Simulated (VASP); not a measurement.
# Li3Sn (Fm-3m) in VASP: single point with PBEsol

Aim: the single point of Li3Sn with PBEsol.

All numbers are computed with VASP 6.6.1; they aren't measurements. Logs are shortened: lines on timing, memory, paths and dates and some standing lists are left out, and cuts for length are marked.

### Step 1. The structure

Symmetry: Fm-3m, No. 225, cubic system. The conventional cell has a = 6.544 Å, b = 6.544 Å, c = 6.544 Å, α = 90.00°, β = 90.00°, γ = 90.00°. Li (site symmetry -43m) is surrounded by 4 Li at 2.83 Å and 4 Sn at 2.83 Å. Li (site symmetry m-3m) is surrounded by 8 Li at 2.83 Å. Sn (site symmetry m-3m) has 8 Li at 2.83 Å as nearest neighbours.

The cell comes from a database or a generator and needn't be the stable form of this composition.

### Step 2. Single point, PBEsol

Input file INCAR:

```
SYSTEM = Li3Sn
PREC = Accurate ; ENCUT = 520
EDIFF = 1E-6 ; ISMEAR = 1
SIGMA = 0.15 ; LREAL = .False.
LASPH = .True. ; NELM = 80
ALGO = Normal ; ISIF = 2
LWAVE = .False. ; LCHARG = .False.
GGA = PS ; ISYM = 0
NBANDS = 20
```

Input file KPOINTS:

```
Automatic mesh
0
Gamma
  6 6 6
  0.5 0.5 0.5
```

Input file POSCAR:

```
Li3Sn
1.0
    0.0000000000      3.2718720800      3.2718720800
    3.2718720800      0.0000000000      3.2718720800
    3.2718720800      3.2718720800      0.0000000000
Li Sn
3 1
Direct
    0.2500000000      0.2500000000      0.2500000000
    0.7500000000      0.7500000000      0.7500000000
    0.5000000000      0.5000000000      0.5000000000
    0.0000000000      0.0000000000      0.0000000000
```

Potentials or basis: VASP PAW PBE potentials, release 64 (Li_sv, Sn_d).

On the command line:

```sh
cat potpaw_PBE.64/Li_sv/POTCAR potpaw_PBE.64/Sn_d/POTCAR > POTCAR
mpirun -np 1 vasp_std > vasp.out
```

OUTCAR:

```text
SYSTEM = Li3Sn
   PREC = Accurate
   ENCUT = 520
   EDIFF = 1E-6
   ISMEAR = 1
   LREAL = .False.
   LASPH = .True.
   NELM = 80
   ISIF = 2
   GGA = PS
   ISYM = 0

 ion  position               nearest neighbor table
   1  0.250  0.250  0.250-   4 2.83   4 2.83   4 2.83   4 2.83
   2  0.750  0.750  0.750-   4 2.83   4 2.83   4 2.83   4 2.83
   3  0.500  0.500  0.500-
   4  0.000  0.000  0.000-   1 2.83   2 2.83   2 2.83   2 2.83   2 2.83   1 2.83   1 2.83   1 2.83

IMPORTANT INFORMATION: All symmetrisations will be switched off!
NOSYMM: (Re-)initialisation of all symmetry stuff for point group C_1.

----------------------------------------------------------------------------------------

                                     Primitive cell

  volume of cell :      70.0517

  direct lattice vectors                    reciprocal lattice vectors
     0.000000000  3.271872080  3.271872080    -0.152817710  0.152817710  0.152817710
     3.271872080  0.000000000  3.271872080     0.152817710 -0.152817710  0.152817710
     3.271872080  3.271872080  0.000000000     0.152817710  0.152817710 -0.152817710

  length of vectors
     4.627125870  4.627125870  4.627125870     0.264688039  0.264688039  0.264688039

  position of ions in fractional coordinates (direct lattice)
     0.250000000  0.250000000  0.250000000
     0.750000000  0.750000000  0.750000000
     0.500000000  0.500000000  0.500000000
     0.000000000  0.000000000  0.000000000

  ion indices of the primitive-cell ions
   primitive index   ion index
                 1           1
                 2           2
                 3           3
                 4           4

----------------------------------------------------------------------------------------

 KPOINTS: Automatic mesh

Automatic generation of k-mesh.
 Grid dimensions read from file:
 generate k-points for:    6    6    6

 Generating k-lattice:

  Cartesian coordinates                     Fractional coordinates (reciprocal lattice)
    -0.025469618  0.025469618  0.025469618     0.166666667  0.000000000  0.000000000
     0.025469618 -0.025469618  0.025469618     0.000000000  0.166666667  0.000000000
     0.025469618  0.025469618 -0.025469618     0.000000000  0.000000000  0.166666667

  Length of vectors
     0.044114673  0.044114673  0.044114673

  Shift w.r.t. Gamma in fractional coordinates (k-lattice)
[... 44 lines left out ...]
   ISTART =      0    job   : 0-new  1-cont  2-samecut
   ICHARG =      2    charge: 1-file 2-atom 10-const
   ISPIN  =      1    spin polarized calculation?
   LNONCOLLINEAR =      F non collinear calculations
   LSORBIT =      F    spin-orbit coupling
   LASPH  =      T    aspherical Exc in radial PAW
   ENCUT  =  520.0 eV  38.22 Ry    6.18 a.u.   8.60  8.60  8.60*2*pi/ulx,y,z
   NELM   =     80;   NELMIN=  2; NELMDL= -5     # of ELM steps
   EDIFF  = 0.1E-05   stopping-criterion for ELM
   LREAL  =      F    real-space projection
   EDIFFG = 0.1E-04   stopping-criterion for IOM
   NSW    =      0    number of steps for IOM
   IBRION =     -1    ionic relax: 0-MD 1-quasi-New 2-CG
   NFREE  =      0    steps in history (QN), initial steepest desc. (CG)
   ISIF   =      2    stress and relaxation
   ISYM   =      0    0-nonsym 1-usesym 2-fastsym
   POTIM  = 0.5000    time-step for ionic-motion
   TEBEG  =    0.0;   TEEND  =   0.0 temperature during run
   PSTRESS=    0.0 pullay stress
   NELECT =      23.0000    total number of electrons
   NUPDOWN=      -1.0000    fix difference up-down
   EMIN   =  10.00;   EMAX   =-10.00  energy-range for DOS
   EFERMI =   0.00;   METHOD = LEGACY
   ISMEAR =     1;   SIGMA  =   0.15  broadening in eV -4-tet -1-fermi 0-gaus
   EFERMI_NEDOS =   21; number of points for ismear=-14 and -15
   IALGO  =     38    algorithm
   IMIX   =      4    mixing-type and parameters
     AMIX     =   0.40;   BMIX     =  1.00
     AMIX_MAG =   1.60;   BMIX_MAG =  1.00
  volume/ion in A,a.u.               =      17.51       118.18
  Fermi-wavevector in a.u.,A,eV,Ry     =   1.129391  2.134240 17.354569  1.275525
  Thomas-Fermi vector in A             =   2.266085
   LORBIT       =      0    0 simple, 1 ext, 2 COOP (PROOUT), +10 PAW based schemes
   GGA     = PS    functional components
   LHFCALC =     F    Hartree Fock is set to
   AEXX    =    0.0000 exact exchange contribution
   IVDW    =     0    specifies the selected vdW correction
   LEPSILON=     F    determine dielectric tensor
   LRPA    =     F    only Hartree local field effects (RPA)
 non-spin polarized calculation
 Methfessel and Paxton  Order N= 1 SIGMA  =   0.15
  energy-cutoff  :      520.00
  volume of cell :       70.05
 maximum number of plane-waves:      1901
   NGX = 17   NGY = 17   NGZ = 17

 number of electron      22.9999989 magnetization

 Free energy of the ion-electron system (eV)
  ---------------------------------------------------
  ext. energy  EPLUGINS =         0.00000000
  ---------------------------------------------------
  free energy    TOTEN  =       -11.77353790 eV

  energy without entropy =      -11.77231085  energy(sigma->0) =      -11.77312888

 E-fermi :   3.6709     XC(G=0):  -8.8821

 val. band max:        3.6370862375   @ k =  -0.1667  -0.2500   0.5000
 cond. band min:       3.7280183650   @ k =   0.0833  -0.0833  -0.4167
 fundamental gap:      0.0909321275
 Fermi energy:         3.6708838529

 k-point     1 :       0.0833    0.0833    0.0833
  band No.  band energies     occupation
      1     -41.9448      2.00000
      2     -41.3935      2.00000
      3     -41.3847      2.00000
      4     -16.8330      2.00000
      5     -16.8330      2.00000
      6     -16.8330      2.00000
[... 541 lines left out ...]
     19      12.8049      0.00000
     20      13.9892      0.00000

 [... further k-points ...]
[... 5 lines left out ...]
  --------------------------------------------------------------------------------------
  -------------------------------------------------------------------------------------
  Total       -0.2456316     -0.2456385     -0.2456513      0.0000322      0.0000415      0.0000304
  in kB       -5.6179239     -5.6180812     -5.6183751      0.0007374      0.0009501      0.0006957
  external PRESSURE =      -5.6181267 kB  Pullay stress =       0.0000000 kB

 VOLUME and BASIS-vectors are now :
 -----------------------------------------------------------------------------
  energy-cutoff  :      520.00
  volume of cell :       70.05
      direct lattice vectors                 reciprocal lattice vectors
     0.000000000  3.271872080  3.271872080    -0.152817710  0.152817710  0.152817710
     3.271872080  0.000000000  3.271872080     0.152817710 -0.152817710  0.152817710
     3.271872080  3.271872080  0.000000000     0.152817710  0.152817710 -0.152817710

 POSITION                                       TOTAL-FORCE (eV/Angst)
 -----------------------------------------------------------------------------------
      1.63594      1.63594      1.63594         0.000001      0.000001      0.000003
      4.90781      4.90781      4.90781        -0.000002     -0.000000     -0.000002
      3.27187      3.27187      3.27187        -0.000000     -0.000002     -0.000001
      0.00000      0.00000      0.00000         0.000001      0.000001      0.000001
 -----------------------------------------------------------------------------------
    total drift:                                0.000000      0.000000     -0.000002

  FREE ENERGIE OF THE ION-ELECTRON SYSTEM (eV)
  ---------------------------------------------------
  free  energy   TOTEN  =       -11.7735379004 eV

  energy  without entropy=      -11.7723108504  energy(sigma->0) =      -11.77312888
```

OSZICAR:

```text
N       E                     dE             d eps       ncg     rms          rms(c)
DAV:   1     0.158254549183E+03    0.15825E+03   -0.10851E+04 17368   0.135E+03
DAV:   2     0.992459194763E+01   -0.14833E+03   -0.14453E+03 17480   0.368E+02
DAV:   3    -0.767468852864E+01   -0.17599E+02   -0.17402E+02 24648   0.954E+01
DAV:   4    -0.117423852905E+02   -0.40677E+01   -0.40360E+01 29548   0.326E+01
DAV:   5    -0.118626894222E+02   -0.12030E+00   -0.12026E+00 23076   0.666E+00    0.243E+00
DAV:   6    -0.117964147604E+02    0.66275E-01   -0.11484E-01 27000   0.395E+00    0.124E+00
DAV:   7    -0.117746828619E+02    0.21732E-01   -0.39263E-02 25976   0.216E+00    0.202E-01
DAV:   8    -0.117735222857E+02    0.11606E-02   -0.63723E-03 28828   0.591E-01    0.713E-02
DAV:   9    -0.117735403202E+02   -0.18035E-04   -0.30964E-04 22460   0.111E-01    0.410E-02
DAV:  10    -0.117735379804E+02    0.23399E-05   -0.39155E-05 28688   0.370E-02    0.401E-03
DAV:  11    -0.117735379004E+02    0.79958E-07   -0.32053E-06 21080   0.138E-02
   1 F= -.11773538E+02 E0= -.11773129E+02  d E =-.122705E-02
```

stdout:

```text
POSCAR found type information on POSCAR LiSn
 POSCAR found :  2 types and       4 ions
 scaLAPACK will be used
 -----------------------------------------------------------------------------
|                                                                             |
|                                                                             |
|     You enforced a specific xc type in the INCAR file but a different       |
|     I HOPE YOU KNOW WHAT YOU ARE DOING!                                     |
|                                                                             |
 -----------------------------------------------------------------------------

 LDA part: xc-table for (Slater+PW92), standard interpolation
 POSCAR, INCAR and KPOINTS ok, starting setup
 FFT: planning ... GRIDC
 FFT: planning ... GRID_SOFT
 FFT: planning ... GRID
 WAVECAR not read
 entering main loop
```

It took 4.9 min on 1 thread of Intel Xeon Platinum 8375C at 2.90GHz (Ice Lake), shared host; peak memory 0.61 GiB.

Results:

```
Free energy            : -11.7735 eV
Band gap on the k mesh : none (metal or under the smearing width)
```

Levels at points of the mesh, in eV from the Fermi level:
```tsv
k point	band 10	band 11	band 12	band 13	band 14	band 15
(0.08, 0.08, 0.08)	0.62	1.17	1.17	3.54	3.59	3.59
```

Caveat: the cutoff is under 1.25 times the usual one of these potentials, so pressure, stress and relaxed cells hold a basis-set (Pulay) error; the PAW data sets were made with another functional, which shifts forces and pressure a little.
